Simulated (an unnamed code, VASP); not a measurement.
# MoP in two plane-wave programs

One calculation is typed for both programs; each brings its own data sets. How far apart do they land? The cell is taken from a series of runs on this material, whose earlier steps may have relaxed, scaled, displaced or heated it; both programs get it as it stands.

Program: the unnamed code. Level of theory: plane waves, with VASP 6.6.1 beside it; PBEsol. Results are calculated unless marked as measured.

## 1. The structure

Symmetry: P-6m2, No. 187, hexagonal system. Conventional cell: a = 3.208 Å, b = 3.208 Å, c = 3.174 Å, α = 90.00°, β = 90.00°, γ = 120.00°. Mo has 6 P at 2.44 Å nearest. Nearest to P lie 6 Mo at 2.44 Å. Farther neighbours are not listed.

Coordinates:

```cif
data_structure
_symmetry_space_group_name_H-M 'P-6m2'
_symmetry_Int_Tables_number 187
_cell_length_a 3.2075
_cell_length_b 3.2075
_cell_length_c 3.1736
_cell_angle_alpha 90.000
_cell_angle_beta 90.000
_cell_angle_gamma 120.000
_cell_volume 28.28
loop_
_atom_site_label
_atom_site_type_symbol
_atom_site_symmetry_multiplicity
_atom_site_Wyckoff_symbol
_atom_site_fract_x
_atom_site_fract_y
_atom_site_fract_z
_atom_site_occupancy
Mo1 Mo 1 a 0.00000 0.00000 0.00000 1
P1 P 1 d 0.33333 0.66667 0.50000 1
```

## 2. The unnamed code: relaxation of cell and atoms, PBEsol

Unnamed-code runs on norm-conserving files, of PseudoDojo where its log says so.

The relaxed volume is the usual yardstick between codes: in a stiff, nearly cubic crystal its relative difference is about their pressure difference at one cell divided by the bulk modulus.

Contents of input.yaml:

```yaml
crystal:
  lattice:
    - [3.2075395191, 0.0, 0.0]
    - [-1.6037697595, 2.7778107072, 0.0]
    - [0.0, 0.0, 3.1736173449]
  atoms:
    - { symbol: Mo, position: [0.0, 0.0, 0.0] }
    - { symbol: P, position: [0.3333333333, 0.6666666667, 0.5] }
kpoints:
  mp_grid: { grid: [15, 15, 12] }
hamiltonian:
  xc: pbesol
  pseudopotentials: { kind: nc, accuracy: standard }
scf:
  occupations: { method: methfessel_paxton, width: 0.15 }
output:
  forces: true
  stress: true
  eigenvalues: true
relax:
  adjacent_minimum: "off"
  f_tol: 0.001
  max_steps: 60
  cell: { stress_tol: 0.01 }
```

On the command line:

```sh
> dft run input.yaml --threads 4 --pin off --max-ram 7168MiB --backend cpu --events-out ev --progress --plain --runs-dir out
```

Numbers of over 12 decimals in the logs are rounded to 6 here.

The log of the run:

```text
Engine: dft, x86_64-unknown-linux-gnu
Pseudopotentials: kind: nc
Pseudopotential: Mo, nc, valence charge 14, recommended cutoff 1088.45545 eV (normal), Mo.nc.paw (PseudoDojo's, or run here from an input of PseudoDojo's; its table is named by hamiltonian.pseudopotentials.accuracy)
Pseudopotential: P, nc, valence charge 5, recommended cutoff 598.650497 eV (normal), P.nc.paw (PseudoDojo's, or run here from an input of PseudoDojo's; its table is named by hamiltonian.pseudopotentials.accuracy)
Functional definition: PBEsol
  exchange = pbesol_x
  correlation = pbesol_c
Crystal: 2 atoms, lattice volume = 28.277 Å³
Basis set: ecut = 1088.45545 eV, 2291 PW (Γ), exchange–correlation on 72×72×72 points (8 copies of the dense FFT grid, shifted against one another)
Bands: 14, of which v1, the nominal top of the filled ones, is band 10 counted from 1 (9 counted from 0)
Symmetry: 12 space group operations
Space group: P-6m2 (ITA 187), of the structure as read, at distance tolerance 3.0e-5 Å
k-points: 189 of 2700 (time reversal used)
Non-local potential: Mo, projectors of the file, l = 0: 2, l = 1: 2, l = 2: 2
Non-local potential: P, projectors of the file, l = 0: 2, l = 1: 2, l = 2: 2
Initial density: superposition of atomic densities (chi_scale 0.1, normalization cell, long waves kept (reshape's long-wave potential 0.00 eV rms))
Initial wavefunctions: pseudopotential atomic-orbital guess
Functional: x = pbesol(κ = 0.804, μ = 0.123457), c = pbesol(β = 0.046)
SCF iter   1: F=—  HF=-2103.112293 eV  |F-HF|=—  |Δ(HF+E_count)|=         —  Δρ=9.62e-2  dr2=3.56e0  ethr=3.10e-3  ⟨swp⟩=6.1  Hψ=17329  notcnv=0
preconditioner: auto → none  [metal: Δε(μ)=0.035 eV  Ē_g=9.369 eV  σ=0.150 eV  W_gap=0.19  n_scr=8 (ndim 8)  ℏωp=23.2 eV  f_vac=0.000  D(μ)=0.87/eV (n_scr^D=8)  sad-step TF]
SCF iter   2: F=—  HF=-2102.247214 eV  |F-HF|=—  |Δ(HF+E_count)|=   8.65e-1  S|Δr|=    0.00e0  Δρ=3.52e-2  dr2=3.12e-1  ethr=3.10e-3  ⟨swp⟩=3.8  Hψ=7354  notcnv=0  defer=55
SCF iter   3: F=—  HF=-2102.174857 eV  |F-HF|=—  |Δ(HF+E_count)|=   7.24e-2  S|Δr|=    0.00e0  Δρ=8.91e-3  dr2=1.23e-2  ethr=1.64e-3  ⟨swp⟩=2.6  Hψ=3982  notcnv=0  defer=55
SCF iter   4: F=—  HF=-2102.173692 eV  |F-HF|=—  |Δ(HF+E_count)|=   1.16e-3  S|Δr|=    0.00e0  Δρ=1.12e-3  dr2=1.65e-4  ethr=6.48e-5  ⟨swp⟩=2.2  Hψ=4027  notcnv=0  defer=55
SCF iter   5: F=—  HF=-2102.173695 eV  |F-HF|=—  |Δ(HF+E_count)|=   2.49e-6  S|Δr|=    0.00e0  Δρ=2.69e-4  dr2=5.47e-6  ethr=8.67e-7  ⟨swp⟩=2.3  Hψ=4346  notcnv=0  defer=55
SCF iter   6: F=—  HF=-2102.173694 eV  |F-HF|=—  |Δ(HF+E_count)|=   4.89e-7  S|Δr|=    0.00e0  Δρ=4.19e-5  dr2=1.84e-7  ethr=2.88e-8  ⟨swp⟩=2.4  Hψ=4327  notcnv=0  defer=55
SCF iter   7: F=-2102.173694 eV  HF=-2102.173694 eV  |F-HF|=4.75e-10  |Δ(HF+E_count)|=   1.30e-8  S|Δr|=    0.00e0  Δρ=6.66e-6  dr2=2.83e-9  ethr=5.26e-10  ⟨swp⟩=9.9  Hψ=15773  notcnv=0
SCF 1 converged in 7 iterations: F = -2102.173694 eV  dr2 = 2.83e-9
relax step   1: F+E_penalty+E_count = -2102.17369446 eV  Δ(F+E_penalty+E_count) = +0.000e0 eV  max|allowed force component| = 2.313e-16 eV/Å  Δτ_max = 0.0000 Å  P = -0.024 GPa  Ω = 28.277 Å³  (7 SCF iters, dr2 threshold 1.00e-7 eV, accepted)
[...]
relax step   2: F+E_penalty+E_count = -2102.17369527 eV  Δ(F+E_penalty+E_count) = -8.089e-7 eV  max|allowed force component| = 2.405e-16 eV/Å  Δτ_max = 0.0000 Å  P = +0.012 GPa  Ω = 28.271 Å³  energy of the carried Pulay correction = +9.458e-7 eV  (4 SCF iters, dr2 threshold 3.50e-9 eV, rejected (line search))
[...]
relax step   3: F+E_penalty+E_count = -2102.17369566 eV  Δ(F+E_penalty+E_count) = -1.199e-6 eV  max|allowed force component| = 1.480e-16 eV/Å  Δτ_max = 0.0000 Å  P = -0.002 GPa  Ω = 28.273 Å³  energy of the carried Pulay correction = +5.358e-7 eV  (6 SCF iters, accepted)
[...]
relax step   4: F+E_penalty+E_count = -2102.17369511 eV  Δ(F+E_penalty+E_count) = +5.508e-7 eV  max|allowed force component| = 1.388e-16 eV/Å  Δτ_max = 0.0000 Å  P = -0.002 GPa  Ω = 28.273 Å³  stress off target by 2.62e-3 GPa  SCF on the basis re-selected at this cell (its energy is not comparable with the rows above)  (6 SCF iters)
basis re-selected at this cell: Δ(F+E_penalty+E_count) = +5.508e-7 eV, ΔP = -0.000 GPa vs the last step (what re-selecting the basis moved, of the pressure what is left beyond the Pulay correction that the steps carried, after the strain that the cell walked since its last selection, with what the two solves' SCF thresholds leave and, on support functions, any second-order correction that the steps lacked; it is no m [...]
SCF converged after 6 iterations
Stability not checked: this state was not tested for a lower state beside it, because cold or Methfessel-Paxton smearing, or corrected tetrahedra, fill the levels in a way that the test cannot read (fill_not_monotonic; see scf.lower_state_search)
Free energy (F): -2102.173695 eV
Harris-Foulkes:  -2102.173695 eV  (|F-HF|=9.09e-13)
Internal energy: -2102.172312 eV  (E = F + TS)
E sigma→0 (E₀):  -2102.173349 eV
Entropy (-TS):   -0.001383 eV (-0.692 meV/atom)
Fermi energy:    17.602476 eV
--- Per-component energies (eV) ---
  E_band       = -56.255596
  E_kinetic    = 681.530491
  E_local      = -1312.412232  (includes V_loc(G=0)·N_el)
  E_nonlocal   = 260.307382
  E_hartree    = 334.863961
  E_xc         = -337.742301
  E_vxc        = -355.409177  (∫ρ·V_xc dr)
  E_ewald      = -1728.719613
  E_smearing   = -0.001383  (= −TS)
  E_closure    = 0.000000  (closes the sum)
  Σ components = -2102.173695   (vs F -2102.173695, Δ=0.00e0)
--- Forces (eV/Å), atoms counted from 1 ---
  atom   1  Mo     0.00000000    -0.00000000     0.00000000
  atom   2  P      0.00000000    -0.00000000     0.00000000
  max |Σ_I F_I| component: 4.63e-16 eV/Å
--- Stress (GPa, compression-positive) ---
       -0.001366       0.000000       0.000000
        0.000000      -0.001366       0.000000
        0.000000       0.000000      -0.002617
  P = ⅓ Tr σ = -0.0018 GPa (-0.018 kbar)
--- Band table (eV; the first three rows and the last of 189) ---
  k-point 0: bands = [... 6 lower, 14.2395, 14.2395, 16.9282, 17.8957, 17.8957, 21.8218, 21.8218, 23.1609]
  k-point 1: bands = [... 6 lower, 14.2936, 14.2936, 16.8659, 17.5988, 17.5988, 22.0586, 22.0586, 23.2550]
  k-point 2: bands = [... 6 lower, 14.4458, 14.4458, 16.8998, 16.9726, 16.9726, 22.2846, 22.2846, 23.5160]
  k-point 188: bands = [... 6 lower, 11.8298, 14.3559, 16.2331, 19.1743, 21.0278, 21.8916, 21.9274, 22.6247]
--- Relaxed structure (3 steps of the walk, 2 accepted, 1 SCFs on fresh bases) ---
  F+E_penalty+E_count = -2102.17369511 eV   max|allowed force component| = 1.388e-16 eV/Å   (the final SCF, on the basis selected at the relaxed cell)
  cell:  # Å, volume = 28.2733 Å³
    - [3.207226, -2.8864626289960043e-11, 0.0]
    - [-1.603613, 2.777539, 0.0]
    - [0.0, 0.0, 3.173848]
  atoms:
    - { symbol: Mo, position: [0, -3.700743415524894e-17, 0.0] }
    - { symbol: P, position: [0.333333, 0.666667, 0.5] }
```

Wall time 18 s (4 threads of Intel Xeon Platinum 8488C (Sapphire Rapids), shared host); peak memory 0.63 GiB.

## 3. VASP: relaxation of cell and atoms, PBEsol

The same cell, functional, mesh and smearing now go to VASP, with its own data sets.

Lines of VASP's logs that name or quote its potential files are left out.

Contents of INCAR:

```
SYSTEM = MoP
PREC = Accurate
ENCUT = 500
EDIFF = 1E-07
NELM = 120
ISMEAR = 1
SIGMA = 0.15
LREAL = .FALSE.
ALGO = Normal
GGA = PS
NBANDS = 15
LASPH = .TRUE.
LORBIT = 11
LWAVE = .FALSE.
LCHARG = .FALSE.
ISIF = 3
IBRION = 2
NSW = 80
EDIFFG = -0.005
GGA_COMPAT = .FALSE.
NELMIN = 4
KPAR = 2
```

Contents of POSCAR:

```
MoP
1.0
    3.2075400000      0.0000000000      0.0000000000
   -1.6037700000      2.7778110000      0.0000000000
    0.0000000000      0.0000000000      3.1736170000
Mo P
1 1
Direct
    0.0000000000      0.0000000000      0.0000000000
    0.3333333333      0.6666666667      0.5000001575
```

Contents of KPOINTS:

```
Automatic mesh
0
Gamma
15 15 12
0 0 0
```

Potentials, in the order of the species: Mo_sv and P (PBE family, release 64).

On the command line:

```sh
> mpirun -np 2 vasp_std
```

The log of the run:

```text
[banner, memory and clock lines left out]
running    2 mpi-ranks, on    1 nodes
 distrk:  each k-point on    1 cores,    2 groups
 distr:  one band on    1 cores,    1 groups

 POSCAR found type information on POSCAR MoP
 POSCAR found :  2 types and       2 ions
|                                                                             |
|               ----> ADVICE to this user running VASP <----                  |
|                                                                             |
|     You enforced a specific xc type in the INCAR file but a different       |
|     [... a line on the potential file left out ...]
|     I HOPE YOU KNOW WHAT YOU ARE DOING!                                     |
|                                                                             |

 LDA part: xc-table for (Slater+PW92), standard interpolation
 POSCAR, INCAR and KPOINTS ok, starting setup
 FFT: planning ... GRIDC
 FFT: planning ... GRID_SOFT
 FFT: planning ... GRID
 WAVECAR not read
 entering main loop
       N       E                     dE             d eps       ncg     rms          rms(c)
DAV:   1     0.114915530038E+03    0.11492E+03   -0.97564E+03  5670   0.117E+03
DAV:   2    -0.177336384163E+02   -0.13265E+03   -0.12954E+03  7091   0.324E+02
DAV:   3    -0.200913396672E+02   -0.23577E+01   -0.23426E+01  6678   0.416E+01
DAV:   4    -0.201022410161E+02   -0.10901E-01   -0.10898E-01  7091   0.325E+00
DAV:   5    -0.201023297944E+02   -0.88778E-04   -0.88778E-04  6762   0.277E-01    0.235E+01
DAV:   6    -0.191091042254E+02    0.99323E+00   -0.41321E+00  6216   0.173E+01    0.553E+00
DAV:   7    -0.190636459788E+02    0.45458E-01   -0.19333E-01  5831   0.382E+00    0.414E+00
DAV:   8    -0.190485990768E+02    0.15047E-01   -0.33209E-02  7161   0.141E+00    0.299E-01
DAV:   9    -0.190484761633E+02    0.12291E-03   -0.63632E-04  6314   0.249E-01    0.191E-01
DAV:  10    -0.190484503645E+02    0.25799E-04   -0.21354E-04  7028   0.145E-01    0.320E-02
DAV:  11    -0.190484492450E+02    0.11195E-05   -0.15506E-05  6293   0.376E-02    0.189E-02
DAV:  12    -0.190484490701E+02    0.17498E-06   -0.62583E-07  6958   0.652E-03    0.267E-03
DAV:  13    -0.190484489515E+02    0.11855E-06   -0.22804E-08  3241   0.141E-03    0.589E-04
DAV:  14    -0.190484489411E+02    0.10428E-07   -0.36051E-09  3066   0.508E-04
   1 F= -.19048449E+02 E0= -.19047995E+02  d E =-.190484E+02
 curvature:   0.00 expect dE= 0.000E+00 dE for cont linesearch  0.000E+00
 trial: gam= 0.00000 g(F)=  0.211E-45 g(S)=  0.110E-03 ort = 0.000E+00 (trialstep = 0.100E+01)
 search vector abs. value=  0.110E-03
 bond charge predicted
       N       E                     dE             d eps       ncg     rms          rms(c)
DAV:   1    -0.190499764546E+02   -0.15275E-02   -0.36802E-02  5852   0.218E+00    0.487E-01
DAV:   2    -0.190485306845E+02    0.14458E-02   -0.62986E-03  5782   0.757E-01    0.742E-02
DAV:   3    -0.190484096331E+02    0.12105E-03   -0.21874E-04  6181   0.109E-01    0.378E-02
DAV:   4    -0.190483859207E+02    0.23712E-04   -0.10100E-04  6139   0.879E-02    0.261E-02
DAV:   5    -0.190483859184E+02    0.22596E-08   -0.19408E-06  7269   0.125E-02    0.155E-02
DAV:   6    -0.190483849632E+02    0.95526E-06   -0.98722E-07  6027   0.738E-03    0.975E-04
DAV:   7    -0.190483849705E+02   -0.73323E-08   -0.43317E-08  3430   0.172E-03
   2 F= -.19048385E+02 E0= -.19047934E+02  d E =0.639706E-04
 trial-energy change:    0.000064  1 .order    0.000062   -0.000110    0.000233
 step:   0.3118(harm=  0.3195)  dis= 0.00000  next Energy=   -19.048466 (dE=-0.170E-04)
 bond charge predicted
       N       E                     dE             d eps       ncg     rms          rms(c)
DAV:   1    -0.190492149227E+02   -0.82996E-03   -0.17406E-02  5852   0.150E+00    0.338E-01
DAV:   2    -0.190485280098E+02    0.68691E-03   -0.29346E-03  5782   0.518E-01    0.511E-02
DAV:   3    -0.190484730307E+02    0.54979E-04   -0.10029E-04  6209   0.743E-02    0.262E-02
DAV:   4    -0.190484633134E+02    0.97173E-05   -0.47382E-05  6125   0.604E-02    0.185E-02
DAV:   5    -0.190484647560E+02   -0.14427E-05   -0.87555E-07  7224   0.838E-03    0.107E-02
DAV:   6    -0.190484657694E+02   -0.10133E-05   -0.46070E-07  6034   0.507E-03    0.681E-04
DAV:   7    -0.190484657607E+02    0.86857E-08   -0.19654E-08  2975   0.114E-03
   3 F= -.19048466E+02 E0= -.19048013E+02  d E =-.168196E-04
 curvature:  -0.16 expect dE=-0.903E-07 dE for cont linesearch -0.722E-08
 trial: gam=-0.01516 g(F)=  0.186E-45 g(S)=  0.565E-06 ort = 0.223E-05 (trialstep = 0.862E+00)
 search vector abs. value=  0.523E-06
 reached required accuracy - stopping structural energy minimisation
```

From OUTCAR (step 3):

```text
ion  position               nearest neighbor table
   1  0.000  0.000  0.000-   2 2.44   2 2.44   2 2.44   2 2.44   2 2.44   2 2.44
   2  0.333  0.667  0.500-   1 2.44   1 2.44   1 2.44   1 2.44   1 2.44   1 2.44

  LATTYP: Found a hexagonal cell.
 ALAT       =     3.2075400000
 C/A-ratio  =     0.9894239822

 Subroutine GETGRP returns: Found 12 space group operations
 (whereof 12 operations were pure point group operations)

The static configuration has the point symmetry D_3h.

 Found    189 irreducible k-points:

   k-points           NKPTS =    189   k-points in BZ     NKDIM =    189   number of bands    NBANDS=     15

   dimension x,y,z NGX =    24 NGY =   24 NGZ =   24
   dimension x,y,z NGXF=    48 NGYF=   48 NGZF=   48

   ENCUT  =  500.0 eV  36.75 Ry    6.06 a.u.   5.85  5.85  5.79*2*pi/ulx,y,z

   NELECT =      19.0000    total number of electrons

 k-points in reciprocal lattice and weights: Automatic mesh
   0.00000000  0.00000000  0.00000000       0.000
   0.06666667 -0.00000000  0.00000000       0.002
   0.13333333 -0.00000000  0.00000000       0.002
   0.20000000 -0.00000000  0.00000000       0.002
   0.26666667 -0.00000000  0.00000000       0.002
   0.33333333  0.00000000  0.00000000       0.002
   0.40000000  0.00000000  0.00000000       0.002
   0.46666667 -0.00000000  0.00000000       0.002
   0.06666667  0.06666667  0.00000000       0.002
[...]
0.33333333  0.26666667  0.50000000       0.004
   0.33333333  0.33333333  0.50000000       0.001

 average (electrostatic) potential at core
       1 -69.5467       2 -77.0566

 E-fermi :  12.0430

 k-point     1 :       0.0000    0.0000    0.0000
  band No.  band energies     occupation
    ...
      5      -1.9796      2.00000
      6       7.7335      2.00000
      7       8.6801      2.00000
      8       8.6801      2.00000
      9      11.3656      2.00000
     10      12.3343     -0.01918
     11      12.3343     -0.01918
     12      16.2581      0.00000
     13      16.2581      0.00000
     14      17.5945      0.00000
    ...

 k-point     2 :       0.0667   -0.0000    0.0000
  band No.  band energies     occupation
    ...
      5      -1.8956      2.00000
      6       7.7038      2.00000
      7       8.5894      2.00000
      8       8.7531      2.00000
      9      10.8529      2.00000
     10      12.2996     -0.03612
     11      12.9114     -0.00000
     12      15.8851      0.00000
     13      16.0870      0.00000
     14      17.8986      0.00000
    ...

 k-point     3 :       0.1333   -0.0000    0.0000
  band No.  band energies     occupation
    ...
      5      -1.6497      2.00000
      6       7.4797      2.00000
      7       8.4996      2.00000
      8       8.9654      2.00000
      9      10.1238      2.00000
     10      12.2037     -0.06211
     11      13.8209     -0.00000
     12      15.0775      0.00000
     13      15.6737      0.00000
     14      18.6014      0.00000
    ...

  Total       -0.0019919     -0.0019919      0.0039369      0.0000000      0.0000000      0.0000000
  in kB       -0.1127686     -0.1127686      0.2228812      0.0000000      0.0000000      0.0000000
  external PRESSURE =      -0.0008853 kB  Pullay stress =       0.0000000 kB

  energy-cutoff  :      500.00
  volume of cell :       28.30
      direct lattice vectors                 reciprocal lattice vectors
     3.208247682  0.000000000  0.000000000     0.311696633  0.179958143  0.000000000
    -1.604123841  2.778423870 -0.000000000    -0.000000000  0.359916286 -0.000000000
    -0.000000000  0.000000000  3.174885123    -0.000000000  0.000000000  0.314972026

 POSITION                                       TOTAL-FORCE (eV/Angst)
 -----------------------------------------------------------------------------------
     -0.00000      0.00000      3.17489        -0.000000      0.000000      0.000000
     -0.00000      1.85228      1.58744         0.000000     -0.000000      0.000000
 -----------------------------------------------------------------------------------
    total drift:                               -0.000000     -0.000002     -0.000001

  FREE ENERGIE OF THE ION-ELECTRON SYSTEM (eV)
  ---------------------------------------------------
  free  energy   TOTEN  =       -19.0484657607 eV

  energy  without entropy=      -19.0471068846  energy(sigma->0) =      -19.04801280

 reached required accuracy - stopping structural energy minimisation

 total charge
# of ion       s       p       d       tot
------------------------------------------
    1        2.279   6.199   4.160  12.638
    2        1.010   1.511   0.000   2.521
--------------------------------------------------
tot          3.289   7.710   4.160  15.159

[... 3 further parts left out ...]
```

CONTCAR:

```
MoP
   1.00000000000000
     3.2082476816177583    0.0000000000000000    0.0000000000000000
    -1.6041238408088792    2.7784238701769239   -0.0000000000000000
    -0.0000000000000000    0.0000000000000000    3.1748851230674719
  Mo              P
     1     1
Direct
     0.0000000000000000    0.0000000000000000    1.0000000000000000
     0.3333333332999970    0.6666666667000030    0.5000001574999970
```

This run has no spin polarisation. Its electron count is odd, so without a moment it is a metal by construction. The PAW data sets were made with PBE, which is usual practice but a small mismatch for other functionals. The run keeps the 12 symmetry operations of its start, so it cannot find a distortion of lower symmetry.

## 4. Comparison

Known differences besides the potentials themselves: the cutoff is 1088.46 eV in the unnamed code and 500 eV in VASP; the unnamed code adds a Pulay correction to the stress that steers its cell, VASP none. Total energies have different zeros and are not compared.

The two programs side by side:

```tsv
quantity	unnamed code	VASP	difference
volume (Å³)	28.27	28.30	-0.10 %
edge a after relaxation, in the typed setting (Å)	3.207	3.208	-0.03 %
edge c after relaxation, in the typed setting (Å)	3.174	3.175	-0.03 %
```

[end of part 1 of 2]

[Lines on the potential files, build, host, timing and source positions are cut from VASP's logs without a mark.]

[Logs are printed without paths, hosts, clocks, repeated set-up lines and the standing remarks that a program may print on its own settings, such as how far it seeks lower states.]

[Hosts, paths, dates, database ids (printed as entryN), source tags and the programs' standing remarks are cut or masked in the printed files.]

[VASP runs that did not converge can be left out without a line of their own.]
